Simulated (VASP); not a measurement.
# La2Al3Ge (P-6m2) in VASP: further runs

One crystal, La2Al3Ge, is run at these levels: PBEsol; tasks: single point.

All numbers are computed with VASP 6.6.1; they aren't measurements. Logs are shortened: lines on timing, memory, paths and dates and some standing lists are left out, and cuts for length are marked.

**1. Starting point**

The structure is hexagonal, space group P-6m2 (No. 187). The conventional cell has a = 4.214 Å, b = 4.214 Å, c = 8.506 Å, α = 90.00°, β = 90.00°, γ = 120.00°. La (site symmetry 3m) has 9 Al at 3.23 Å and 3 Ge at 3.23 Å as nearest neighbours. Al (site symmetry -6m2) is surrounded by 3 Al at 2.43 Å. Al (site symmetry -6m2) is surrounded by 3 Ge at 2.43 Å. Around Al (site symmetry -6m2) lie 3 Al at 2.43 Å. Around Ge (site symmetry -6m2) lie 3 Al at 2.43 Å.

The cell comes from a database or a generator and needn't be the stable form of this composition.

**2. Single point, PBEsol**

File INCAR:

```
  ALGO = Normal
  EDIFF = 1E-6
  ENCUT = 520
  GGA = PS
  ISIF = 2
  ISMEAR = -1
  LASPH = True
  LCHARG = True
  LELF = True
  LREAL = False
  LVHAR = True
  LWAVE = False
  NBANDS = 32
  NELM = 100
  PREC = Accurate
  SIGMA = 0.1
```

File KPOINTS:

```
k-points
0
Gamma
  6 6 3
```

File POSCAR:

```
La2Al3Ge
1.0
    4.2141304270      0.0000000000      0.0000000000
   -2.1070652135      3.6495382596      0.0000000000
    0.0000000000      0.0000000000      8.5058243587
La Al Ge
2 3 1
Direct
    0.6666666667      0.3333333333      0.2494100000
    0.6666666667      0.3333333333      0.7505900000
    0.0000000000      0.0000000000      0.5000000000
    0.3333333333      0.6666666667      0.0000000000
    0.3333333333      0.6666666667      0.5000000000
    0.0000000000      0.0000000000      0.0000000000
```

Potentials or basis: VASP PAW PBE potentials, release 64 (La, Al, Ge_d).

Run with:

```sh
$ cat potpaw_PBE.64/La/POTCAR potpaw_PBE.64/Al/POTCAR potpaw_PBE.64/Ge_d/POTCAR > POTCAR
$ mpirun -np 1 vasp_std > vasp.out
```

OUTCAR:

```text
EDIFF = 1E-6
   ENCUT = 520
   GGA = PS
   ISIF = 2
   ISMEAR = -1
   LASPH = True
   LREAL = False
   NELM = 100
   PREC = Accurate

 ion  position               nearest neighbor table
   1  0.667  0.333  0.249-   4 3.23   6 3.23   6 3.23   4 3.23   6 3.23   4 3.23   5 3.23   3 3.23
                             5 3.23   3 3.23   3 3.23   5 3.23
   2  0.667  0.333  0.751-   4 3.23   6 3.23   6 3.23   4 3.23   6 3.23   4 3.23   5 3.23   3 3.23
                             5 3.23   3 3.23   3 3.23   5 3.23
   3  0.000  0.000  0.500-   5 2.43   5 2.43   5 2.43   2 3.23   1 3.23   1 3.23   2 3.23   2 3.23
                             1 3.23
   4  0.333  0.667  0.000-   6 2.43   6 2.43   6 2.43   1 3.23   2 3.23   1 3.23   2 3.23   1 3.23
                             2 3.23
   5  0.333  0.667  0.500-   3 2.43   3 2.43   3 2.43   1 3.23   2 3.23   1 3.23   2 3.23   1 3.23
                             2 3.23
   6  0.000  0.000  0.000-   4 2.43   4 2.43   4 2.43   2 3.23   1 3.23   1 3.23   2 3.23   2 3.23
                             1 3.23

  LATTYP: Found a hexagonal cell.
 ALAT       =     4.2141304270
 C/A-ratio  =     2.0184055776

  Lattice vectors:

 A1 = (   4.2141304270,   0.0000000000,   0.0000000000)
 A2 = (  -2.1070652135,   3.6495382596,   0.0000000000)
 A3 = (   0.0000000000,   0.0000000000,   8.5058243587)

Analysis of symmetry for initial positions (statically):
=====================================================================
 Subroutine PRICEL returns:
 Original cell was already a primitive cell.

 Routine SETGRP: Setting up the symmetry group for a
 hexagonal supercell.

 Subroutine GETGRP returns: Found 12 space group operations
 (whereof 12 operations were pure point group operations)
 out of a pool of 24 trial point group operations.

The static configuration has the point symmetry D_3h.

Analysis of symmetry for dynamics (positions and initial velocities):
=====================================================================
 Subroutine PRICEL returns:
 Original cell was already a primitive cell.

 Routine SETGRP: Setting up the symmetry group for a
 hexagonal supercell.

 Subroutine GETGRP returns: Found 12 space group operations
 (whereof 12 operations were pure point group operations)
 out of a pool of 24 trial point group operations.

The dynamic configuration has the point symmetry D_3h.

 Subroutine INISYM returns: Found 12 space group operations
 (whereof 12 operations are pure point group operations),
 and found     1 'primitive' translations

----------------------------------------------------------------------------------------

                                     Primitive cell

  volume of cell :     130.8164

  direct lattice vectors                    reciprocal lattice vectors
     4.214130427  0.000000000  0.000000000     0.237296879  0.137003633  0.000000000
    -2.107065213  3.649538260  0.000000000     0.000000000  0.274007266  0.000000000
     0.000000000  0.000000000  8.505824359     0.000000000  0.000000000  0.117566500

  length of vectors
     4.214130427  4.214125452  8.505824359     0.274006942  0.274007266  0.117566500

  position of ions in fractional coordinates (direct lattice)
     0.666666667  0.333333333  0.249410000
     0.666666667  0.333333333  0.750590000
     0.000000000  0.000000000  0.500000000
     0.333333333  0.666666667  0.000000000
     0.333333333  0.666666667  0.500000000
     0.000000000  0.000000000  0.000000000

  ion indices of the primitive-cell ions
   primitive index   ion index
                 1           1
                 2           2
                 3           3
                 4           4
                 5           5
                 6           6

----------------------------------------------------------------------------------------

 KPOINTS: k-points

Automatic generation of k-mesh.
 Grid dimensions read from file:
 generate k-points for:    6    6    3

 Generating k-lattice:

  Cartesian coordinates                     Fractional coordinates (reciprocal lattice)
     0.039549480  0.022833939  0.000000000     0.166666667  0.000000000  0.000000000
     0.000000000  0.045667878  0.000000000     0.000000000  0.166666667  0.000000000
     0.000000000  0.000000000  0.039188833     0.000000000  0.000000000  0.333333333

  Length of vectors
     0.045667824  0.045667878  0.039188833

  Shift w.r.t. Gamma in fractional coordinates (k-lattice)
     0.000000000  0.000000000  0.000000000

 Subroutine IBZKPT returns following result:
 ===========================================

 Found     14 irreducible k-points:

 Following reciprocal coordinates:
            Coordinates               Weight
  0.000000  0.000000  0.000000      1.000000
  0.166667  0.000000  0.000000      6.000000
  0.333333  0.000000  0.000000      6.000000
  0.500000  0.000000  0.000000      3.000000
  0.166667  0.166667  0.000000      6.000000
  0.333333  0.166667  0.000000     12.000000
  0.333333  0.333333  0.000000      2.000000
  0.000000  0.000000  0.333333      2.000000
  0.166667  0.000000  0.333333     12.000000
  0.333333  0.000000  0.333333     12.000000
  0.500000  0.000000  0.333333      6.000000
  0.166667  0.166667  0.333333     12.000000
  0.333333  0.166667  0.333333     24.000000
  0.333333  0.333333  0.333333      4.000000
   k-points           NKPTS =     14   k-points in BZ     NKDIM =     14   number of bands    NBANDS=     32
   number of dos      NEDOS =    301   number of ions     NIONS =      6
   total plane-waves  NPLWV =  65536
   dimension x,y,z NGX =    32 NGY =   32 NGZ =   64
   dimension x,y,z NGXF=    64 NGYF=   64 NGZF=  128
   ions per type =               2   3   1
   NGX,Y,Z   is equivalent  to a cutoff of  12.62, 12.62, 12.51 a.u.
   NGXF,Y,Z  is equivalent  to a cutoff of  25.25, 25.25, 25.02 a.u.
 SYSTEM =  unknown system
   PREC   = accura    normal or accurate (medium, high low for compatibility)
   ISTART =      0    job   : 0-new  1-cont  2-samecut
   ICHARG =      2    charge: 1-file 2-atom 10-const
   ISPIN  =      1    spin polarized calculation?
   LNONCOLLINEAR =      F non collinear calculations
   LSORBIT =      F    spin-orbit coupling
   LASPH  =      T    aspherical Exc in radial PAW
   ENCUT  =  520.0 eV  38.22 Ry    6.18 a.u.   7.84  7.84 15.82*2*pi/ulx,y,z
   NELM   =    100;   NELMIN=  2; NELMDL= -5     # of ELM steps
   EDIFF  = 0.1E-05   stopping-criterion for ELM
   LREAL  =      F    real-space projection
   EDIFFG = 0.1E-04   stopping-criterion for IOM
   NSW    =      0    number of steps for IOM
   IBRION =     -1    ionic relax: 0-MD 1-quasi-New 2-CG
   NFREE  =      0    steps in history (QN), initial steepest desc. (CG)
   ISIF   =      2    stress and relaxation
   ISYM   =      2    0-nonsym 1-usesym 2-fastsym
   POTIM  = 0.5000    time-step for ionic-motion
   TEBEG  =    0.0;   TEEND  =   0.0 temperature during run
   PSTRESS=    0.0 pullay stress
   NELECT =      45.0000    total number of electrons
   NUPDOWN=      -1.0000    fix difference up-down
   EMIN   =  10.00;   EMAX   =-10.00  energy-range for DOS
   EFERMI =   0.00;   METHOD = LEGACY
   ISMEAR =    -1;   SIGMA  =   0.10  broadening in eV -4-tet -1-fermi 0-gaus
   EFERMI_NEDOS =   21; number of points for ismear=-14 and -15
   IALGO  =     38    algorithm
   IMIX   =      4    mixing-type and parameters
     AMIX     =   0.40;   BMIX     =  1.00
     AMIX_MAG =   1.60;   BMIX_MAG =  1.00
  volume/ion in A,a.u.               =      21.80       147.13
  Fermi-wavevector in a.u.,A,eV,Ry     =   1.147074  2.167656 17.902268  1.315780
  Thomas-Fermi vector in A             =   2.283756
   LORBIT       =      0    0 simple, 1 ext, 2 COOP (PROOUT), +10 PAW based schemes
   GGA     = PS    functional components
   LHFCALC =     F    Hartree Fock is set to
   AEXX    =    0.0000 exact exchange contribution
   IVDW    =     0    specifies the selected vdW correction
   LEPSILON=     F    determine dielectric tensor
   LRPA    =     F    only Hartree local field effects (RPA)
 non-spin polarized calculation
  energy-cutoff  :      520.00
  volume of cell :      130.82
 maximum number of plane-waves:      3565
 NGX is ok and might be reduce to    32
   NGX = 15   NGY = 15   NGZ = 31

 number of electron      44.9999999 magnetization

 Free energy of the ion-electron system (eV)
  ---------------------------------------------------
  ext. energy  EPLUGINS =         0.00000000
  ---------------------------------------------------
  free energy    TOTEN  =       -31.10619033 eV

  energy without entropy =      -31.02625193  energy(sigma->0) =      -31.06622113

 E-fermi :   7.8853     XC(G=0): -10.4441

 val. band max:        7.8017404575   @ k =   0.0000   0.0000   0.0000
 cond. band min:       8.1053612111   @ k =   0.1667   0.0000   0.3333
 fundamental gap:      0.3036207536
 Fermi energy:         7.8853031251

 k-point     1 :       0.0000    0.0000    0.0000
  band No.  band energies     occupation
      1     -24.0976      2.00000
      2     -24.0774      2.00000
      3     -16.2215      2.00000
      4     -16.2215      2.00000
      5     -16.1610      2.00000
      6     -16.1610      2.00000
[... 24 lines left out ...]
     31      10.2686      0.00000
     32      10.4727      0.00000

 k-point     2 :       0.1667    0.0000    0.0000
  band No.  band energies     occupation
      1     -24.0883      2.00000
      2     -24.0687      2.00000
      3     -16.2216      2.00000
      4     -16.2202      2.00000
      5     -16.1613      2.00000
      6     -16.1612      2.00000
[... 24 lines left out ...]
     31      10.4030      0.00000
     32      10.4464      0.00000
[... 383 lines left out ...]
     31      10.6099      0.00000
     32      10.6938      0.00000

 k-point    14 :       0.3333    0.3333    0.3333
  band No.  band energies     occupation
      1     -24.0510      2.00000
      2     -24.0423      2.00000
      3     -16.2193      2.00000
      4     -16.2185      2.00000
      5     -16.1630      2.00000
      6     -16.1613      2.00000
[... 24 lines left out ...]
     31      10.6609      0.00000
     32      10.6848      0.00000

------------------------ aborting loop because EDIFF is reached ----------------------------------------

  FORCE on cell =-STRESS in cart. coord.  units (eV):
  Direction    XX          YY          ZZ          XY          YZ          ZX
  --------------------------------------------------------------------------------------
  -------------------------------------------------------------------------------------
  Total        7.4137050      7.4136817      4.5969730      0.0000000      0.0000000     -0.0000000
  in kB       90.7995254     90.7992396     56.3015349      0.0000000      0.0000000     -0.0000000
  external PRESSURE =      79.3000999 kB  Pullay stress =       0.0000000 kB

 VOLUME and BASIS-vectors are now :
 -----------------------------------------------------------------------------
  energy-cutoff  :      520.00
  volume of cell :      130.82
      direct lattice vectors                 reciprocal lattice vectors
     4.214130427  0.000000000  0.000000000     0.237296879  0.137003633  0.000000000
    -2.107065213  3.649538260  0.000000000     0.000000000  0.274007266  0.000000000
     0.000000000  0.000000000  8.505824359     0.000000000  0.000000000  0.117566500

 POSITION                                       TOTAL-FORCE (eV/Angst)
 -----------------------------------------------------------------------------------
      2.10707      1.21651      2.12144         0.000000     -0.000000     -0.080264
      2.10707      1.21651      6.38439         0.000000      0.000000      0.080264
      0.00000      0.00000      4.25291         0.000000     -0.000000      0.000000
     -0.00000      2.43303      0.00000        -0.000000     -0.000000      0.000000
     -0.00000      2.43303      4.25291         0.000000      0.000000      0.000000
      0.00000      0.00000      0.00000        -0.000000      0.000000      0.000000
 -----------------------------------------------------------------------------------
    total drift:                               -0.000000     -0.000027      0.000000

  FREE ENERGIE OF THE ION-ELECTRON SYSTEM (eV)
  ---------------------------------------------------
  free  energy   TOTEN  =       -31.1061903276 eV

  energy  without entropy=      -31.0262519336  energy(sigma->0) =      -31.06622113
```

Wall time 77 s (1 thread of Intel Xeon Platinum 8259CL at 2.50GHz (Skylake/Cascade Lake), shared host); peak memory 0.28 GiB.

What came out:

* Free energy: -31.1062 eV
* Pressure: 7.9 GPa
* Largest force: 0.080 eV/Å
* Band gap on the k mesh: none (metal or under the smearing width)

Forces in eV/Å, atoms in the order of the input:
```
La   0.000  0.000 -0.080
La   0.000  0.000  0.080
Al   0.000  0.000  0.000
Al   0.000  0.000  0.000
Al   0.000  0.000  0.000
Ge   0.000  0.000  0.000
```

Stress tensor (GPa, compression positive):
```
9.08 0.00 0.00
0.00 9.08 0.00
0.00 0.00 5.63
```

Caveat: the PAW data sets were made with another functional, which shifts forces and pressure a little.

**3. Single point, PBEsol**

This run uses another cell than the first one, of 22.79 Å³/atom, 1.045 times its volume.

File INCAR:

```
SYSTEM = La2Al3Ge
PREC     = Accurate       ! precision mode
ENCUT    = 520            ! plane-wave cutoff, eV
EDIFF    = 1E-6           ! SCF threshold, eV
ISMEAR   = -1             ! smearing method
SIGMA    = 0.1            ! smearing width, eV
LREAL    = .False.        ! projectors in reciprocal space
LASPH    = .True.         ! aspherical terms in the spheres
NELM     = 60             ! most SCF steps
ALGO     = Normal         ! electronic algorithm
ISIF     = 2              ! what is computed and relaxed
LWAVE    = .False.        ! write WAVECAR
LCHARG   = .False.        ! write CHGCAR
GGA      = PS             ! functional
NBANDS   = 32             ! bands
```

File KPOINTS:

```
regular mesh
0
Gamma
  6 6 3
  0 0 0
```

Changes to POSCAR since step 2:

```diff
@@ -2,5 +2,5 @@
 1.0
-    4.2141304270      0.0000000000      0.0000000000
-   -2.1070652135      3.6495382596      0.0000000000
-    0.0000000000      0.0000000000      8.5058243587
+    4.2770371704      0.0000000000      0.0000000000
+   -2.1385185852      3.7040170117      0.0000000000
+    0.0000000000      0.0000000000      8.6327956804
 La Al Ge
```

Potentials or basis: VASP PAW PBE potentials, release 64 (La, Al, Ge_d).

Run with:

```sh
$ cat potpaw_PBE.64/La/POTCAR potpaw_PBE.64/Al/POTCAR potpaw_PBE.64/Ge_d/POTCAR > POTCAR
$ mpirun -np 1 vasp_std > vasp.out
```

OUTCAR:

```text
SYSTEM = La2Al3Ge
   PREC = Accurate
   ENCUT = 520
   EDIFF = 1E-6
   ISMEAR = -1
   LREAL = .False.
   LASPH = .True.
   NELM = 60
   ISIF = 2
   GGA = PS

 ion  position               nearest neighbor table
   1  0.667  0.333  0.249-   4 3.28   6 3.28   4 3.28   6 3.28   6 3.28   4 3.28   5 3.28   3 3.28
                             5 3.28   3 3.28   3 3.28   5 3.28
   2  0.667  0.333  0.751-   4 3.28   6 3.28   4 3.28   6 3.28   6 3.28   4 3.28   5 3.28   3 3.28
                             5 3.28   3 3.28   3 3.28   5 3.28
   3  0.000  0.000  0.500-   5 2.47   5 2.47   5 2.47   2 3.28   1 3.28   1 3.28   2 3.28   2 3.28
                             1 3.28
   4  0.333  0.667  0.000-   6 2.47   6 2.47   6 2.47   1 3.28   2 3.28   1 3.28   2 3.28   1 3.28
                             2 3.28
   5  0.333  0.667  0.500-   3 2.47   3 2.47   3 2.47   1 3.28   2 3.28   1 3.28   2 3.28   1 3.28
[... 691 lines left out ...]
  external PRESSURE =      36.5983684 kB  Pullay stress =       0.0000000 kB

 VOLUME and BASIS-vectors are now :
 -----------------------------------------------------------------------------
  energy-cutoff  :      520.00
  volume of cell :      136.76
      direct lattice vectors                 reciprocal lattice vectors
     4.277037170  0.000000000  0.000000000     0.233806712  0.134988581  0.000000000
    -2.138518585  3.704017012  0.000000000     0.000000000  0.269977162  0.000000000
     0.000000000  0.000000000  8.632795680     0.000000000  0.000000000  0.115837330

 POSITION                                       TOTAL-FORCE (eV/Angst)
 -----------------------------------------------------------------------------------
      2.13852      1.23467      2.15311        -0.000000     -0.000000     -0.075546
      2.13852      1.23467      6.47969        -0.000000     -0.000000      0.075546
      0.00000      0.00000      4.31640        -0.000000     -0.000000      0.000000
     -0.00000      2.46934      0.00000         0.000000      0.000000      0.000000
     -0.00000      2.46934      4.31640         0.000000      0.000000      0.000000
      0.00000      0.00000      0.00000        -0.000000     -0.000000      0.000000
 -----------------------------------------------------------------------------------
    total drift:                                0.000001     -0.000027      0.000000

  FREE ENERGIE OF THE ION-ELECTRON SYSTEM (eV)
  ---------------------------------------------------
  free  energy   TOTEN  =       -31.3189878915 eV

  energy  without entropy=      -31.2392866984  energy(sigma->0) =      -31.27913729
```

Wall time 72 s (1 thread of Intel Xeon Platinum 8259CL at 2.50GHz (Skylake/Cascade Lake), shared host); peak memory 0.28 GiB.

Results:

* Free energy: -31.3190 eV
* Pressure: 3.7 GPa
* Largest force: 0.076 eV/Å
* Band gap on the k mesh: none (metal or under the smearing width)

Forces in eV/Å, atoms in the order of the input:
```
La   0.000  0.000 -0.076
La   0.000  0.000  0.076
Al   0.000  0.000  0.000
Al   0.000  0.000  0.000
Al   0.000  0.000  0.000
Ge   0.000  0.000  0.000
```

Levels at points of the mesh, in eV from the Fermi level:
| k point | band 19 | band 20 | band 21 | band 22 | band 23 | band 24 | band 25 | band 26 | band 27 | band 28 |
| --- | --- | --- | --- | --- | --- | --- | --- | --- | --- | --- |
| (0.00, 0.00, 0.00) | -0.68 | -0.16 | -0.10 | -0.10 | 0.21 | 0.37 | 0.37 | 1.36 | 1.36 | 1.85 |
| (0.50, 0.00, 0.00) | -1.93 | -1.23 | -1.19 | -1.00 | -0.28 | 1.36 | 1.60 | 2.18 | 2.28 | 2.43 |

Caveat: the PAW data sets were made with another functional, which shifts forces and pressure a little.

(Part 1 of 2 ends here.)
